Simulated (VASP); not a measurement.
# A VASP study of MnSb (PBE + U): structure first, properties next, part 6 of 13

What structure does MnSb take at this level, and what are its properties? The start is a cell from a database of measured crystal structures.

VASP 6.6.1, plane waves and PAW; the level of theory is named at each step.

Still holding for the runs below: The k-mesh is coarse for a metal. A U on the itinerant d states of such a compound is hard to justify; it moves the bands at the Fermi level and favours large moments.

So far, pressure (GPa): step 2 (magnetic order: ferromagnetic) 7.32; step 3 (magnetic order: antiferromagnetic within the cell) 6.97; step 4 (magnetic order: antiferromagnetic, q = (0, 0, 1/2)) 7.01; step 5 (magnetic order: antiferromagnetic, q = (1/2, 1/2, 1/2)) 7.32; step 6 (magnetic order: antiferromagnetic, q = (1/2, 1/2, 0)) 7.23.

The database entry behind the starting cell differs from later determinations by our own check (a about 0.5 % long), so it need not match the best structure at ambient conditions.

**8. Relaxing cell and atoms (PBE + U)**

This step: PBE, DFT+U (Mn d 4 eV), spin-polarised from a ferromagnetic start; plane waves and PAW (Mn_pv, Sb) (VASP 6.6.1).

System of this step: MnSb. It takes space group P6_3/mmc (No. 194, hexagonal). Conventional cell: a = 4.150 Å, b = 4.150 Å, c = 5.780 Å, α = 90.00°, β = 90.00°, γ = 120.00°. Nearest to Mn lie 6 Sb at 2.80 Å and 2 Mn at 2.89 Å. Nearest to Sb lie 6 Mn at 2.80 Å. Farther neighbours are not listed.

The start need not lie at this functional's minimum. ISIF = 3 frees volume, shape and positions, and EDIFFG sets the threshold on forces and stress at which the search stops.

Input file INCAR:

```
SYSTEM = MnSb
PREC = Accurate
ENCUT = 400
EDIFF = 1E-06
NELM = 100
ISMEAR = 0
SIGMA = 0.05
LREAL = .FALSE.
ALGO = Normal
GGA = PE
NBANDS = 31
ISPIN = 2
MAGMOM = 4.21 4.21 -0.19 -0.19
LDAU = .TRUE.
LDAUTYPE = 2
LDAUL = 2 -1
LDAUU = 4 0
LDAUJ = 0 0
LDAUPRINT = 1
LASPH = .TRUE.
LMAXMIX = 4
LORBIT = 11
LWAVE = .FALSE.
LCHARG = .FALSE.
KPAR = 8
IBRION = 2
NSW = 60
ISIF = 3
EDIFFG = -0.01
```

Input file POSCAR:

```
MnSb
1.0
    4.1500000000      0.0000000000      0.0000000000
   -2.0750000000      3.5940054257      0.0000000000
    0.0000000000      0.0000000000      5.7800000000
Mn Sb
2 2
Direct
    0.0000000000      0.0000000000      0.0000000000
    0.0000000000      0.0000000000      0.5000000000
    0.3333333333      0.6666666667      0.2500000000
    0.6666666667      0.3333333333      0.7500000000
```

Input file KPOINTS:

```
Automatic mesh
0
Gamma
6 6 4
0 0 0
```

PAW data sets: Mn_pv and Sb (PBE family, release 64).

Launch:

```
$ mpirun -np 8 vasp_std
```

The program printed:

```text
[... set-up lines as in an earlier step ...]
 entering main loop
       N       E                     dE             d eps       ncg     rms          rms(c)
DAV:   1     0.282379339472E+03    0.28238E+03   -0.16475E+04  2964   0.951E+02
DAV:   2    -0.794711477771E+01   -0.29033E+03   -0.27854E+03  2828   0.300E+02
DAV:   3    -0.213674052427E+02   -0.13420E+02   -0.13246E+02  3141   0.750E+01
DAV:   4    -0.215761166597E+02   -0.20871E+00   -0.20860E+00  2765   0.942E+00
DAV:   5    -0.215815936473E+02   -0.54770E-02   -0.54769E-02  3090   0.161E+00    0.132E+01
DAV:   6    -0.221942815703E+02   -0.61269E+00   -0.15318E+01  2815   0.411E+01    0.170E+01
DAV:   7    -0.222054806649E+02   -0.11199E-01   -0.22945E+00  2765   0.157E+01    0.688E+00
DAV:   8    -0.222075645959E+02   -0.20839E-02   -0.23238E-01  3032   0.423E+00    0.387E+00
DAV:   9    -0.221993177493E+02    0.82468E-02   -0.50881E-02  2834   0.182E+00    0.125E+00
DAV:  10    -0.222077959591E+02   -0.84782E-02   -0.10751E-02  2972   0.997E-01    0.405E-01
DAV:  11    -0.222087109423E+02   -0.91498E-03   -0.30306E-03  3032   0.410E-01    0.152E-01
DAV:  12    -0.222088135441E+02   -0.10260E-03   -0.46250E-04  2800   0.187E-01    0.970E-02
DAV:  13    -0.222088819941E+02   -0.68450E-04   -0.76791E-05  2965   0.709E-02    0.252E-02
DAV:  14    -0.222088873712E+02   -0.53771E-05   -0.13139E-05  2814   0.246E-02    0.148E-02
DAV:  15    -0.222088883082E+02   -0.93695E-06   -0.10398E-06  1946   0.780E-03
   1 F= -.22208888E+02 E0= -.22207682E+02  d E =-.222089E+02  mag=     8.1112
 curvature:   0.00 expect dE= 0.000E+00 dE for cont linesearch  0.000E+00
 trial: gam= 0.00000 g(F)=  0.623E-47 g(S)=  0.570E+00 ort = 0.000E+00 (trialstep = 0.100E+01)
 search vector abs. value=  0.570E+00
 bond charge predicted
       N       E                     dE             d eps       ncg     rms          rms(c)
DAV:   1    -0.369931927993E+02   -0.14784E+02   -0.16275E+02  2751   0.140E+02    0.477E+01
DAV:   2    -0.449863787969E+02   -0.79932E+01   -0.23018E+02  3049   0.137E+02    0.500E+01
DAV:   3    -0.178916751015E+02    0.27095E+02   -0.66874E+01  2769   0.596E+01    0.193E+01
DAV:   4    -0.204061158313E+02   -0.25144E+01   -0.43908E+00  2814   0.131E+01    0.154E+01
DAV:   5    -0.220714338374E+02   -0.16653E+01   -0.22388E+00  3124   0.938E+00    0.866E+00
DAV:   6    -0.213671234277E+02    0.70431E+00   -0.25485E+00  3083   0.129E+01    0.922E+00
DAV:   7    -0.221161703312E+02   -0.74905E+00   -0.63106E-01  2898   0.599E+00    0.548E+00
DAV:   8    -0.221538804222E+02   -0.37710E-01   -0.27545E-02  3059   0.158E+00    0.412E+00
DAV:   9    -0.223703713310E+02   -0.21649E+00   -0.62265E-02  3286   0.258E+00    0.164E+00
DAV:  10    -0.224069556700E+02   -0.36584E-01   -0.38115E-02  3006   0.142E+00    0.445E-01
DAV:  11    -0.224078669265E+02   -0.91126E-03   -0.57618E-03  2646   0.436E-01    0.447E-01
DAV:  12    -0.224083019523E+02   -0.43503E-03   -0.81475E-05  2949   0.830E-02    0.358E-01
DAV:  13    -0.224089327601E+02   -0.63081E-03   -0.81535E-04  2927   0.289E-01    0.683E-02
DAV:  14    -0.224088140369E+02    0.11872E-03   -0.38499E-04  2884   0.119E-01    0.130E-01
DAV:  15    -0.224089863433E+02   -0.17231E-03   -0.20390E-04  3033   0.149E-01    0.182E-02
DAV:  16    -0.224089902786E+02   -0.39353E-05   -0.17912E-05  2656   0.286E-02    0.889E-03
DAV:  17    -0.224089900833E+02    0.19522E-06   -0.79068E-07  1324   0.737E-03
   2 F= -.22408990E+02 E0= -.22408362E+02  d E =-.200102E+00  mag=     8.3145
[...]
3 F= -.22422096E+02 E0= -.22421504E+02  d E =-.213208E+00  mag=     8.2896
[...]
4 F= -.22422051E+02 E0= -.22421449E+02  d E =-.213163E+00  mag=     8.2916
[...]
5 F= -.22423379E+02 E0= -.22422767E+02  d E =-.132749E-02  mag=     8.2913
 trial-energy change:   -0.001327  1 .order   -0.001330   -0.001746   -0.000914
 step:   2.0136(harm=  2.0136)  dis= 0.00000  next Energy=   -22.423882 (dE=-0.183E-02)
 bond charge predicted
       N       E                     dE             d eps       ncg     rms          rms(c)
DAV:   1    -0.224290315652E+02   -0.56528E-02   -0.20310E-01  2926   0.291E+00    0.553E-01
DAV:   2    -0.224251783295E+02    0.38532E-02   -0.74245E-03  2796   0.789E-01    0.374E-01
DAV:   3    -0.224243781308E+02    0.80020E-03   -0.89244E-04  2815   0.261E-01    0.236E-01
DAV:   4    -0.224238967528E+02    0.48138E-03   -0.49563E-04  3043   0.144E-01    0.694E-02
DAV:   5    -0.224238702737E+02    0.26479E-04   -0.97536E-05  3103   0.799E-02    0.358E-02
DAV:   6    -0.224238677212E+02    0.25525E-05   -0.78407E-06  2688   0.182E-02    0.194E-02
DAV:   7    -0.224238675010E+02    0.22023E-06   -0.13208E-06  1912   0.774E-03
   6 F= -.22423868E+02 E0= -.22423178E+02  d E =-.181645E-02  mag=     8.2891
 curvature:  -1.02 expect dE=-0.375E-04 dE for cont linesearch -0.331E-06
 trial: gam=-0.03249 g(F)=  0.328E-49 g(S)=  0.366E-04 ort = 0.245E-04 (trialstep = 0.117E+01)
 search vector abs. value=  0.370E-04
 reached required accuracy - stopping structural energy minimisation
```

The job ended after 64 s (8 MPI ranks of Intel Xeon 6975P-C (Granite Rapids), shared host; peak memory 2.1 GiB).

Parts of OUTCAR (step 8):

```text
   NELECT =      36.0000    total number of electrons

atom =   1  type =  1  l = 2

 onsite density matrix

spin component  1

  0.9167 -0.0000  0.0000  0.0088 -0.0000
 -0.0000  0.9140 -0.0000 -0.0000  0.0088
  0.0000 -0.0000  0.9174 -0.0000 -0.0000
  0.0088 -0.0000 -0.0000  0.9140  0.0000
 -0.0000  0.0088 -0.0000  0.0000  0.9167

spin component  2

  0.0582  0.0000 -0.0000 -0.0516 -0.0000
  0.0000  0.0871  0.0000 -0.0000 -0.0516
 -0.0000  0.0000  0.0336  0.0000 -0.0000
 -0.0516 -0.0000  0.0000  0.0871  0.0000
 -0.0000 -0.0516 -0.0000  0.0000  0.0582

 occupancies and eigenvectors

  o =  0.0190  v =  0.0000  0.0000  0.0000  0.0000  0.0000 -0.0001  0.6043  0.0000 -0.0001  0.7968      0.0000  0.0000  0.0000  0.0000  0.0000  0.0000  0.0000  0.0000  0.0000  0.0000
  o =  0.0190  v =  0.0000  0.0000  0.0000  0.0000  0.0000  0.7968  0.0001  0.0000  0.6043  0.0001      0.0000  0.0000  0.0000  0.0000  0.0000  0.0000  0.0000  0.0000  0.0000  0.0000
  o =  0.0336  v =  0.0000  0.0000  0.0000  0.0000  0.0000 -0.0000  0.0000 -1.0000 -0.0000  0.0000      0.0000  0.0000  0.0000  0.0000  0.0000  0.0000  0.0000  0.0000  0.0000  0.0000
  o =  0.1263  v =  0.0000  0.0000  0.0000  0.0000  0.0000  0.0000  0.7968  0.0000  0.0000 -0.6043      0.0000  0.0000  0.0000  0.0000  0.0000  0.0000  0.0000  0.0000  0.0000  0.0000
  o =  0.1263  v =  0.0000  0.0000  0.0000  0.0000  0.0000  0.6043 -0.0000 -0.0000 -0.7968 -0.0000      0.0000  0.0000  0.0000  0.0000  0.0000  0.0000  0.0000  0.0000  0.0000  0.0000
  o =  0.9065  v = -0.0001  0.7591 -0.0000  0.0001 -0.6510  0.0000  0.0000  0.0000  0.0000  0.0000      0.0000  0.0000  0.0000  0.0000  0.0000  0.0000  0.0000  0.0000  0.0000  0.0000
  o =  0.9065  v = -0.6510 -0.0001  0.0000  0.7591  0.0001  0.0000  0.0000  0.0000  0.0000  0.0000      0.0000  0.0000  0.0000  0.0000  0.0000  0.0000  0.0000  0.0000  0.0000  0.0000
  o =  0.9174  v = -0.0000  0.0000  1.0000 -0.0000  0.0000  0.0000  0.0000  0.0000  0.0000  0.0000      0.0000  0.0000  0.0000  0.0000  0.0000  0.0000  0.0000  0.0000  0.0000  0.0000
  o =  0.9243  v =  0.0001  0.6510 -0.0000  0.0001  0.7591  0.0000  0.0000  0.0000  0.0000  0.0000      0.0000  0.0000  0.0000  0.0000  0.0000  0.0000  0.0000  0.0000  0.0000  0.0000
  o =  0.9243  v =  0.7591 -0.0001  0.0000  0.6510 -0.0001  0.0000  0.0000  0.0000  0.0000  0.0000      0.0000  0.0000  0.0000  0.0000  0.0000  0.0000  0.0000  0.0000  0.0000  0.0000

atom =   2  type =  1  l = 2

 onsite density matrix

spin component  1

  0.9167  0.0000  0.0000 -0.0088 -0.0000
  0.0000  0.9140  0.0000 -0.0000 -0.0088
  0.0000  0.0000  0.9174 -0.0000 -0.0000
 -0.0088 -0.0000 -0.0000  0.9140  0.0000
 -0.0000 -0.0088 -0.0000  0.0000  0.9167

spin component  2

  0.0582  0.0000 -0.0000  0.0516 -0.0000
  0.0000  0.0871 -0.0000 -0.0000  0.0516
 -0.0000 -0.0000  0.0336 -0.0000 -0.0000
  0.0516 -0.0000 -0.0000  0.0871  0.0000
 -0.0000  0.0516 -0.0000  0.0000  0.0582

 occupancies and eigenvectors

  o =  0.0190  v =  0.0000  0.0000  0.0000  0.0000  0.0000  0.0000  0.6043 -0.0000 -0.0000 -0.7968      0.0000  0.0000  0.0000  0.0000  0.0000  0.0000  0.0000  0.0000  0.0000  0.0000
  o =  0.0190  v =  0.0000  0.0000  0.0000  0.0000  0.0000 -0.7968  0.0000 -0.0000  0.6043 -0.0000      0.0000  0.0000  0.0000  0.0000  0.0000  0.0000  0.0000  0.0000  0.0000  0.0000
  o =  0.0336  v =  0.0000  0.0000  0.0000  0.0000  0.0000  0.0000  0.0000  1.0000  0.0000 -0.0000      0.0000  0.0000  0.0000  0.0000  0.0000  0.0000  0.0000  0.0000  0.0000  0.0000
  o =  0.1263  v =  0.0000  0.0000  0.0000  0.0000  0.0000  0.0000  0.7968 -0.0000  0.0000  0.6043      0.0000  0.0000  0.0000  0.0000  0.0000  0.0000  0.0000  0.0000  0.0000  0.0000
  o =  0.1263  v =  0.0000  0.0000  0.0000  0.0000  0.0000 -0.6043  0.0000  0.0000 -0.7968  0.0000      0.0000  0.0000  0.0000  0.0000  0.0000  0.0000  0.0000  0.0000  0.0000  0.0000
  o =  0.9065  v = -0.0001 -0.7591 -0.0000 -0.0001 -0.6510  0.0000  0.0000  0.0000  0.0000  0.0000      0.0000  0.0000  0.0000  0.0000  0.0000  0.0000  0.0000  0.0000  0.0000  0.0000
  o =  0.9065  v =  0.6510 -0.0001 -0.0000  0.7591 -0.0001  0.0000  0.0000  0.0000  0.0000  0.0000      0.0000  0.0000  0.0000  0.0000  0.0000  0.0000  0.0000  0.0000  0.0000  0.0000
  o =  0.9174  v = -0.0000 -0.0000  1.0000  0.0000  0.0000  0.0000  0.0000  0.0000  0.0000  0.0000      0.0000  0.0000  0.0000  0.0000  0.0000  0.0000  0.0000  0.0000  0.0000  0.0000
  o =  0.9243  v = -0.0001  0.6510  0.0000  0.0001 -0.7591  0.0000  0.0000  0.0000  0.0000  0.0000      0.0000  0.0000  0.0000  0.0000  0.0000  0.0000  0.0000  0.0000  0.0000  0.0000
  o =  0.9243  v =  0.7591  0.0001  0.0000 -0.6510 -0.0001  0.0000  0.0000  0.0000  0.0000  0.0000      0.0000  0.0000  0.0000  0.0000  0.0000  0.0000  0.0000  0.0000  0.0000  0.0000

 E-fermi :   6.5071

 spin component 1
 k-point     1 :       0.0000    0.0000    0.0000
  band No.  band energies     occupation
    ...
     15       1.7759      1.00000
     16       1.7759      1.00000
     17       2.1442      1.00000
     18       2.1442      1.00000
     19       3.5260      1.00000
     20       6.9977      0.00000
     21       6.9977      0.00000
     22       7.9118      0.00000
     23       7.9118      0.00000
     24       8.8445      0.00000
    ...

 k-point     2 :       0.1667    0.0000    0.0000
  band No.  band energies     occupation
    ...
     17       2.1175      1.00000
     18       2.1431      1.00000
     19       3.5559      1.00000
     20       4.9582      1.00000
     21       6.0885      1.00000
     22       6.7111      0.00000
     23       8.4193      0.00000
     24       8.5699      0.00000
     25      10.3949      0.00000
     26      10.7633      0.00000
    ...

  Total       -0.0325823     -0.0325823     -0.0301786      0.0000000      0.0000000      0.0000000
  in kB       -0.5418232     -0.5418232     -0.5018510      0.0000000      0.0000000      0.0000000
  external PRESSURE =      -0.5284991 kB  Pullay stress =       0.0000000 kB

 POSITION                                       TOTAL-FORCE (eV/Angst)
 -----------------------------------------------------------------------------------
      0.00000      0.00000      0.00000         0.000000     -0.000000      0.000000
     -0.00000      0.00000      3.04111         0.000000      0.000000      0.000000
     -0.00000      2.46922      1.52055        -0.000000     -0.000000     -0.000000
      2.13841      1.23461      4.56166         0.000000      0.000000      0.000000
 -----------------------------------------------------------------------------------
    total drift:                               -0.000000      0.000000     -0.000000

  FREE ENERGIE OF THE ION-ELECTRON SYSTEM (eV)
  ---------------------------------------------------
  free  energy   TOTEN  =       -22.4238675010 eV

  energy  without entropy=      -22.4224892258  energy(sigma->0) =      -22.42317836

 reached required accuracy - stopping structural energy minimisation

 magnetization (x)
# of ion       s       p       d       tot
------------------------------------------
    1        0.052   0.031   4.245   4.329
    2        0.052   0.031   4.245   4.329
    3        0.016  -0.225   0.004  -0.206
    4        0.016  -0.225   0.004  -0.206
--------------------------------------------------
tot          0.136  -0.389   8.499   8.247

[... 8 parts as in an earlier step ...]

[... 14 further parts left out ...]
```

CONTCAR:

```
MnSb
   1.00000000000000
     4.2768226110627268    0.0000000000000000    0.0000000000000000
    -2.1384113055313634    3.7038370286541027   -0.0000000000000000
    -0.0000000000000000    0.0000000000000000    6.0822175171023432
  Mn              Sb
     2     2
Direct
     0.0000000000000000    0.0000000000000000    0.0000000000000000
     0.0000000000000000    0.0000000000000000    0.5000000000000000
     0.3333333332999970    0.6666666667000030    0.2500000000000000
     0.6666666667000030    0.3333333332999970    0.7500000000000000
```

The magnetic order is the lowest of the few collinear ones that converged above; longer or canted patterns were not tried. After so large a change of volume the plane waves of the start cell no longer fit, so the final stress carries a basis-set error. The run keeps the 24 symmetry operations of its start, so it cannot find a distortion of lower symmetry.

The steps of the relaxation:

```tsv
step	energy less that of the first step (eV)	largest force (eV/Å)	pressure (GPa)	volume (Å³)
1	0.0000	0.0000	7.33	86.21
2	-0.2001	0.0000	-1.50	99.10
3	-0.2132	0.0000	-0.04	96.24
4	-0.2132	0.0000	-0.13	96.44
5	-0.2145	0.0000	-0.09	96.40
6	-0.2150	0.0000	-0.05	96.35
```

```tsv
conventional cell, symmetrised	before	after	change
a (Å)	4.150	4.277	+3.1 %
b (Å)	4.150	4.277	+3.1 %
c (Å)	5.780	6.082	+5.2 %
volume (Å³/atom)	21.55	24.09	+11.8 %
```

Final coordinates:

```xyz
4
Lattice="4.2768 0.0000 0.0000 -2.1384 3.7038 0.0000 0.0000 0.0000 6.0822" Properties=species:S:1:pos:R:3 pbc="T T T"
Mn    0.0000    0.0000    0.0000
Mn    0.0000    0.0000    3.0411
Sb    0.0000    2.4692    1.5206
Sb    2.1384    1.2346    4.5617
```

Numbers from this step:

```
electrons                                         : 36
bands                                             : 31
irreducible k-points                              : 21
symmetry operations                               : 24
free energy (TOTEN)                               : -22.42 eV
energy at zero smearing                           : -22.42 eV
Fermi energy                                      : 6.507 eV
pressure                                          : -0.05285 GPa
moment of the cell, from the last line of the log : 8.289 μB
SCF cycles over all ionic steps                   : 62
```

Spin moment in the PAW sphere by atom:

```tsv
atom	spin moment in the PAW sphere (μB)
Mn1	4.33
Mn2	4.33
Sb3	-0.21
Sb4	-0.21
```

It ends with forces that vanish by symmetry and a pressure of -0.05 GPa.

(Continued in part 7 of 13.)

[Lines on the potential files, build, host, timing and source positions are cut from VASP's logs without a mark.]

[Logs are printed without paths, hosts, clocks, repeated set-up lines and the standing remarks that a program may print on its own settings, such as how far it seeks lower states.]

[Hosts, paths, dates, database ids (printed as entryN), source tags and the programs' standing remarks are cut or masked in the printed files.]

[A measured line is paired with the nearest computed mode of its activity, which favours agreement.]

[In band tables of VASP the shares of atoms and orbitals are scaled to a sum of 1 inside the atoms' spheres.]
